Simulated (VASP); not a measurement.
# Be31C17 (a cell with a defect) in VASP: electric field gradients with PBE0

Aim: the electric field gradients of Be31C17 (a cell with a defect) with PBE0.

Program: VASP 6.6.1. These are calculated values, not measurements. Logs are shortened: lines on timing, memory, paths and dates and some standing lists are left out, and cuts for length are marked.

### 1 The cell of the first run

The cell holds a defect, 48 atoms: a = 7.497 Å, b = 7.497 Å, c = 7.497 Å, α = 109.47°, β = 109.47°, γ = 109.47°.

### 2 Electric field gradients, PBE0, collinear spin

POSCAR

```
Be31C17
1.0
   -4.3283941192      4.3283941192      4.3283941192
    4.3283941192     -4.3283941192      4.3283941192
    4.3283941192      4.3283941192     -4.3283941192
Be C
31 17
Direct
    0.0012593668     -0.0096233157      0.2514373059
    0.0082994575      0.2525509003      0.0064276952
   -0.0016703905      0.4946734873      0.7403309710
   -0.0019359873      0.7486401232      0.5002124830
    0.2508080609      0.0066881118      0.0091571798
    0.2499304741      0.2390660789      0.7490442962
    0.2480456402      0.7490227588      0.2473097968
    0.5007163751      0.0013322865      0.7530337851
    0.4991754745      0.2379492249      0.5001918124
    0.4902966422      0.4952385277      0.2484361276
    0.5017191712      0.7461142245     -0.0065569216
    0.7593670214      0.0053487658      0.4999319361
    0.7584184593      0.2547281749      0.2603906968
    0.7418173326      0.4974070248     -0.0090854293
    0.7413063507      0.7465345982      0.7517202662
    0.0011849860     -0.0003611319      0.7534024670
    0.0191531411      0.2491898447      0.5001920676
   -0.0130989129      0.4992010066      0.2343014020
   -0.0056728008      0.7429788562     -0.0045597221
    0.2473155928     -0.0167070540      0.5004493693
    0.2554658891      0.2569901166      0.2755389489
    0.2482307998      0.5002482589     -0.0129906202
    0.2522922249      0.7649130545      0.7660011560
    0.5057970325     -0.0000282551      0.2488017466
    0.4989055971      0.2473277410      0.0043995194
    0.4803574743      0.4812766004      0.7253704582
    0.5116803997      0.7621145736      0.4998939346
    0.7630784295      0.0149706155      0.0150762531
    0.7568511497      0.2512487935      0.7512322232
    0.7219735445      0.5007021451      0.5002664064
    0.7477629300      0.7465413619      0.2465422063
    0.2519829769      0.5905244955      0.4994605620
   -0.0088325046     -0.0047533351     -0.0006350084
    0.0075769154      0.2529780264      0.7575836926
    0.0334709715      0.5035133784      0.4998110219
   -0.0063677723      0.7400397259      0.2435953873
    0.2500678650     -0.0034700859      0.7564448303
    0.2500679829      0.2220592217      0.5001247179
    0.2521888856      0.5038660719      0.2762519106
    0.2488675897      0.7503418187      0.0027108734
    0.5067566242     -0.0036922574      0.5000417789
    0.5077657741      0.2525818794      0.2577056432
    0.4920268554      0.4959627213      0.0005843282
    0.4745758634      0.7264521392      0.7222241055
    0.7499522118     -0.0046750993      0.2422984293
    0.7462717373      0.2474819960     -0.0025396096
    0.7501826041      0.4949102972      0.7424360307
    0.7526484016      0.7496325740      0.5000227887
```

INCAR.step1

```
SYSTEM = Be31C17
PREC = Accurate ; ENCUT = 520
ISMEAR = -1 ; SIGMA = 0.01
LREAL = Auto ; LASPH = .True.
NELM = 150 ; ALGO = Normal
ISIF = 2 ; LWAVE = .True.
LCHARG = .False. ; ISPIN = 2
MAGMOM = 0 0 0 0.01 0 0 0 0 0 0 0 0 0 0 0 0 0 0.01 0 0 0.01 0 0.01 0 0 0.01 0 0 0 0.01 0 0 0.03 0 0.03 0 0 -0.01 0 -0.01 0.03 0 0.03 0 0 -0.01 0 -0.01 ; LORBIT = 11
NUPDOWN = 1.0 ; GGA = PE
EDIFF = 1E-5 ; NELECT = 131.0
NBANDS = 99 ; LUSENCCL = .False.
```

INCAR.step2

```
SYSTEM = Be31C17
PREC = Accurate ; ENCUT = 520
EDIFF = 1E-8 ; ISMEAR = -1
SIGMA = 0.01 ; LREAL = Auto
LASPH = .True. ; NELM = 150
ALGO = Normal ; ISIF = 2
LWAVE = .False. ; LCHARG = .False.
ISPIN = 2 ; MAGMOM = 0 0 0 0.01 0 0 0 0 0 0 0 0 0 0 0 0 0 0.01 0 0 0.01 0 0.01 0 0 0.01 0 0 0 0.01 0 0 0.03 0 0.03 0 0 -0.01 0 -0.01 0.03 0 0.03 0 0 -0.01 0 -0.01
LORBIT = 11 ; NUPDOWN = 1.0
GGA = PE ; LHFCALC = .True.
AEXX = 0.25 ; PRECFOCK = Fast
LEFG = .True. ; ISTART = 1
NELECT = 131.0 ; NBANDS = 99
LUSENCCL = .False.
```

KPOINTS

```
regular mesh
0
Gamma
  1 1 1
  0 0 0
```

Potentials or basis: VASP PAW PBE potentials, release 64 (Be, C).

Run with:

```sh
$ cat potpaw_PBE.64/Be/POTCAR potpaw_PBE.64/C/POTCAR > POTCAR
$ cp INCAR.step1 INCAR
$ mpirun -np 1 vasp_std > vasp.out
$ cp INCAR.step2 INCAR
$ mpirun -np 1 vasp_std > vasp.out
```

OUTCAR:

```text
SYSTEM = Be31C17
   PREC = Accurate
   ENCUT = 520
   EDIFF = 1E-8
   ISMEAR = -1
   LREAL = Auto
   LASPH = .True.
   NELM = 150
   ISIF = 2
   ISPIN = 2
   LORBIT = 11
   NUPDOWN = 1.0
   GGA = PE
   LHFCALC = .True.
   AEXX = 0.25
   PRECFOCK = Fast
   ISTART = 1
   NELECT = 131.0

 ion  position               nearest neighbor table
   1  0.001  0.990  0.251-  38 1.83  36 1.84  45 1.88  33 1.88  17 2.12  31 2.13  19 2.15  21 2.16
                            28 2.17  20 2.17
   2  0.008  0.253  0.006-  34 1.86  33 1.87  39 1.92  46 1.93  28 2.13  18 2.15  16 2.16  29 2.19
                            22 2.20  21 2.22
   3  0.998  0.495  0.740-  47 1.87  34 1.88  40 1.92  35 1.93  22 2.13  29 2.15  23 2.17  17 2.20
                            19 2.20  30 2.27
   4  0.998  0.749  0.500-  48 1.84  37 1.89  36 1.89  35 1.94  20 2.10  16 2.17  31 2.17  23 2.18
                            18 2.19  30 2.27
   5  0.251  0.007  0.009-  37 1.87  42 1.88  33 1.89  40 1.90  23 2.11  25 2.14  16 2.16  24 2.17
                            19 2.19  21 2.22
   6  0.250  0.239  0.749-  38 1.83  37 1.84  34 1.87  43 1.88  17 2.12  16 2.13  25 2.15  26 2.15
                            20 2.17  22 2.17
   7  0.248  0.749  0.247-  40 1.84  36 1.88  41 1.90  39 1.93  20 2.12  18 2.16  19 2.16  27 2.18
                            24 2.20  22 2.21
   8  0.501  0.001  0.753-  46 1.84  37 1.88  41 1.90  44 1.93  20 2.11  23 2.16  25 2.16  27 2.18
                            29 2.20  28 2.21
   9  0.499  0.238  0.500-  41 1.83  38 1.83  47 1.88  42 1.88  26 2.12  30 2.12  21 2.12  29 2.15
[... 30 lines left out ...]
                            11 2.19   7 2.20
  25  0.499  0.247  0.004-  42 1.86  37 1.87  46 1.87  43 1.89   5 2.14   6 2.15   8 2.16  10 2.17
                            14 2.19  13 2.20
  26  0.480  0.481  0.725-  38 1.80  44 1.86  47 1.95  43 2.00   9 2.12   6 2.15  15 2.17  14 2.21
                            11 2.22
  27  0.512  0.762  0.500-  41 1.77  48 1.84  44 1.87  39 1.87  32 1.94  12 2.12  10 2.16  15 2.16
                             7 2.18   8 2.18
  28  0.763  0.015  0.015-  45 1.79  33 1.80  46 1.83  13 2.12   2 2.13   1 2.17  44 2.17  11 2.21
                            15 2.21   8 2.21
  29  0.757  0.251  0.751-  34 1.86  47 1.87  46 1.88  41 1.89   9 2.15   3 2.15  12 2.16  14 2.17
                             2 2.19   8 2.20
  30  0.722  0.501  0.500-  47 1.77  42 1.78  48 1.80  15 2.07  10 2.07   9 2.12  13 2.27   3 2.27
                             4 2.27
  31  0.748  0.747  0.247-  36 1.87  45 1.87  48 1.88  43 1.88   1 2.13  11 2.16  14 2.16  12 2.17
                             4 2.17  10 2.21
  32  0.252  0.591  0.499-  35 1.55  44 1.58  39 1.58  27 1.94  18 1.98  23 1.99
  33  0.991  0.995  0.999-  28 1.80  15 1.86   2 1.87   1 1.88  16 1.88  19 1.89   5 1.89  21 2.01

  34  0.008  0.253  0.758-  22 1.80  29 1.86   2 1.86  16 1.87   6 1.87   3 1.88  12 1.88  17 1.95

  35  0.033  0.504  0.500-  32 1.55  17 1.87  18 1.89  23 1.89  13 1.92   3 1.93   4 1.94
  36  0.994  0.740  0.244-  18 1.77   1 1.84  31 1.87  14 1.87  19 1.87   7 1.88  20 1.89   4 1.89

  37  0.250  0.997  0.756-  23 1.77   6 1.84  16 1.87  25 1.87   5 1.87   8 1.88  20 1.88   4 1.89

[... 534 lines left out ...]
      2.10864      4.31847      2.17570        -0.015088     -0.000171     -0.002930
      2.15124      2.17735      4.33817         0.015363     -0.017693     -0.040065
 -----------------------------------------------------------------------------------
    total drift:                                0.005552      0.003283     -0.012619

  FREE ENERGIE OF THE ION-ELECTRON SYSTEM (eV)
  ---------------------------------------------------
  free  energy   TOTEN  =      -307.8326239910 eV

  energy  without entropy=     -307.8326239910  energy(sigma->0) =     -307.83262399

 Electric field gradients (V/A^2)
---------------------------------------------------------------------
 ion       V_xx      V_yy      V_zz      V_xy      V_xz      V_yz
---------------------------------------------------------------------
   1       0.416    -0.511     0.095    -0.875    -1.222    -0.444
   2      -0.249     0.016     0.233     0.288     0.381     1.581
   3      -0.180     0.768    -0.588     0.954     0.332    -0.687
   4       0.218     0.191    -0.409    -0.287     0.796    -0.776
   5       0.309    -0.114    -0.195    -0.174     0.331    -0.368
   6      -0.488     0.394     0.094    -0.834     0.436     1.132
[... 40 lines left out ...]
  47       1.282    -0.192    -1.090    -5.007    -3.867     1.547
  48      -0.794    -0.751     1.545    -0.322    -0.830     0.714
---------------------------------------------------------------------

 Electric field gradients after diagonalization (V/A^2)
 (convention: |V_zz| > |V_xx| > |V_yy|)
----------------------------------------------------------------------
 ion       V_xx      V_yy      V_zz     asymmetry (V_yy - V_xx)/ V_zz
----------------------------------------------------------------------
   1       1.564     0.136    -1.700       0.840
   2      -1.463    -0.356     1.819       0.609
   3      -1.357    -0.092     1.450       0.873
   4      -1.158    -0.083     1.241       0.867
   5      -0.549    -0.075     0.625       0.759
   6       1.457     0.152    -1.609       0.811
[... 40 lines left out ...]
  47      -5.203    -2.251     7.454       0.396
  48      -1.111    -0.916     2.028       0.096
----------------------------------------------------------------------

           NMR quadrupolar parameters

 Cq : quadrupolar parameter    Cq=e*Q*V_zz/h
 eta: asymmetry parameters     (V_yy - V_xx)/ V_zz
 Q  : nuclear electric quadrupole moment in mb (millibarn)
----------------------------------------------------------------------
 ion       Cq(MHz)       eta       Q (mb)
----------------------------------------------------------------------
   1      -0.004       0.840       1.000
   2       0.004       0.609       1.000
   3       0.004       0.873       1.000
   4       0.003       0.867       1.000
   5       0.002       0.759       1.000
   6      -0.004       0.811       1.000
[... 40 lines left out ...]
  47       0.018       0.396       1.000
  48       0.005       0.096       1.000
----------------------------------------------------------------------

 total charge

# of ion       s       p       d       tot
------------------------------------------
    1        0.429   0.875   0.000   1.304
    2        0.413   0.825   0.000   1.237
    3        0.409   0.815   0.000   1.224
    4        0.417   0.822   0.000   1.239
    5        0.416   0.835   0.000   1.251
    6        0.429   0.876   0.000   1.304
[... 40 lines left out ...]
   47        0.808   1.712   0.000   2.520
   48        0.823   1.703   0.000   2.526
--------------------------------------------------
tot         26.936  55.080   0.000  82.016

 magnetization (x)

# of ion       s       p       d       tot
------------------------------------------
    1       -0.000   0.005   0.000   0.005
    2       -0.000   0.004   0.000   0.004
    3       -0.001   0.003   0.000   0.003
    4       -0.000   0.009   0.000   0.009
    5       -0.000   0.003   0.000   0.003
    6       -0.000   0.006   0.000   0.005
[... 40 lines left out ...]
   47        0.004  -0.005   0.000  -0.001
   48       -0.001  -0.009   0.000  -0.010
--------------------------------------------------
tot          0.123   0.145   0.000   0.268
```

Wall time 2.6 min (1 × NVIDIA H100 80GB with 1 thread of AMD EPYC 7R13 (Zen 3), shared host); peak memory 1.4 GiB.

Results:

```yaml
Free_energy: -307.8326 eV
Largest_force: 0.094 eV/Å
Net_moment: 1.00 μB per cell
Site_moments: Be +0.01, +0.00, +0.02 (each value once); C -0.00, +0.03, +0.00, -0.01 (each value once) μB
Largest_electric_field_gradient_by_atom: Be -1.7, +1.8, +1.4, +1.2, +0.6, -1.6, +2.4, +2.2, +2.3, -2.0, +1.9, +0.8, -1.4, +0.7, +0.9, -5.4, -4.3, -4.2, -6.0, +9.3, -5.9, -4.5, +9.6, +10.2 (each value once); C -20.2, +7.3, +7.1, +21.4, -6.3, -7.9, +24.5, +0.7, -7.2, +7.4, +24.3, -0.7, +7.5, +2.0 (each value once) V/Å²
Valence_electrons_inside_the_program's_atomic_spheres: Be 1.30, 1.24, 1.22, 1.25, 1.31, 1.23, 1.27, 1.33, 1.32, 1.21, 1.26 (each value once); C 2.40, 2.52, 2.50, 2.54, 2.57, 2.53 (each value once)
```

Forces on the atoms (eV/Å):
```
Be  -0.002  0.028 -0.003
Be   0.017 -0.019 -0.032
Be   0.015  0.033  0.023
Be  -0.015  0.015 -0.004
Be  -0.033  0.011 -0.012
Be  -0.030 -0.002  0.001
Be  -0.002  0.023 -0.014
Be  -0.024 -0.004 -0.010
Be  -0.003  0.003 -0.034
Be   0.015  0.028  0.020
Be   0.016 -0.020 -0.037
Be  -0.008  0.011 -0.030
Be  -0.035 -0.020  0.023
Be  -0.009  0.031 -0.012
Be  -0.031 -0.020  0.025
Be  -0.016 -0.014 -0.015
Be  -0.003  0.001  0.057
Be   0.015  0.025  0.008
Be  -0.013  0.019  0.013
Be   0.014 -0.021  0.028
Be   0.048 -0.006 -0.004
Be   0.022 -0.018  0.027
Be  -0.029 -0.020  0.008
Be  -0.010 -0.009 -0.022
Be  -0.016  0.012  0.014
Be   0.001 -0.052 -0.003
Be   0.007 -0.016 -0.020
Be   0.008 -0.036  0.019
Be   0.006  0.012 -0.021
Be   0.017 -0.021  0.024
Be   0.011  0.017 -0.019
C    0.017 -0.013  0.035
C    0.006  0.009 -0.018
C    0.001  0.026 -0.007
C   -0.022  0.023  0.044
C    0.008 -0.031  0.010
C    0.030 -0.001  0.006
C   -0.003  0.001  0.011
C    0.073  0.039 -0.045
C   -0.037 -0.017  0.018
C    0.016 -0.010  0.026
C    0.004  0.018  0.003
C    0.003  0.003 -0.019
C   -0.026 -0.050 -0.034
C   -0.020  0.010 -0.003
C    0.016  0.038  0.019
C   -0.015  0.000 -0.003
C    0.015 -0.018 -0.040
```

Electric field gradients, principal values (V/Å²):
| atom | least | middle | greatest (by size) |
| --- | --- | --- | --- |
| 1 Be | 0.136 | 1.564 | -1.700 |
| 2 Be | -0.356 | -1.463 | 1.819 |
| 3 Be | -0.092 | -1.357 | 1.450 |
| 4 Be | -0.083 | -1.158 | 1.241 |
| 5 Be | -0.075 | -0.549 | 0.625 |
| 6 Be | 0.152 | 1.457 | -1.609 |
| 7 Be | -1.084 | -1.334 | 2.418 |
| 8 Be | -0.956 | -1.289 | 2.244 |
| 9 Be | -0.420 | -1.856 | 2.276 |
| 10 Be | 0.645 | 1.323 | -1.969 |
| 11 Be | -0.405 | -1.462 | 1.867 |
| 12 Be | -0.029 | -0.748 | 0.777 |
| 13 Be | 0.041 | 1.375 | -1.416 |
| 14 Be | -0.127 | -0.523 | 0.650 |
| 15 Be | 0.707 | 1.311 | -2.018 |
| 16 Be | -0.297 | -0.563 | 0.860 |
| 17 Be | 1.931 | 3.454 | -5.385 |
| 18 Be | 1.590 | 2.703 | -4.293 |
| 19 Be | -0.069 | -0.589 | 0.659 |
| 20 Be | 1.912 | 2.251 | -4.162 |
| 21 Be | 2.602 | 3.410 | -6.011 |
| 22 Be | -4.392 | -4.876 | 9.268 |
| 23 Be | 1.621 | 2.612 | -4.233 |
| 24 Be | -0.044 | -0.569 | 0.613 |
| 25 Be | -0.080 | -0.604 | 0.683 |
| 26 Be | 2.504 | 3.355 | -5.859 |
| 27 Be | 1.504 | 3.029 | -4.534 |
| 28 Be | -4.528 | -5.074 | 9.602 |
| 29 Be | -0.066 | -0.559 | 0.626 |
| 30 Be | -5.029 | -5.182 | 10.210 |
| 31 Be | -0.274 | -0.557 | 0.831 |
| 32 C | 6.291 | 13.879 | -20.170 |
| 33 C | -1.918 | -5.418 | 7.336 |
| 34 C | -0.999 | -6.054 | 7.053 |
| 35 C | -6.097 | -15.287 | 21.384 |
| 36 C | 2.223 | 4.107 | -6.330 |
| 37 C | 2.321 | 3.984 | -6.305 |
| 38 C | 3.116 | 4.829 | -7.945 |
| 39 C | -7.431 | -17.090 | 24.521 |
| 40 C | -0.024 | -0.661 | 0.685 |
| 41 C | 2.839 | 4.404 | -7.243 |
| 42 C | -2.263 | -5.154 | 7.417 |
| 43 C | -1.635 | -5.499 | 7.134 |
| 44 C | -7.326 | -17.002 | 24.328 |
| 45 C | -1.213 | -6.060 | 7.272 |
| 46 C | 0.045 | 0.643 | -0.688 |
| 47 C | -2.251 | -5.203 | 7.454 |
| 48 C | -0.916 | -1.111 | 2.028 |

Caveat: the k points lie up to 1.03 Å⁻¹ apart; the cell carries a net charge on a neutralising background, which shifts energy and pressure; without QUAD_EFG the Cq values of the log hold for a quadrupole moment of 1 mb, not for the nuclei; the PAW data sets were made with another functional, which shifts forces and pressure a little; the total moment is fixed, so each spin has its own Fermi level.
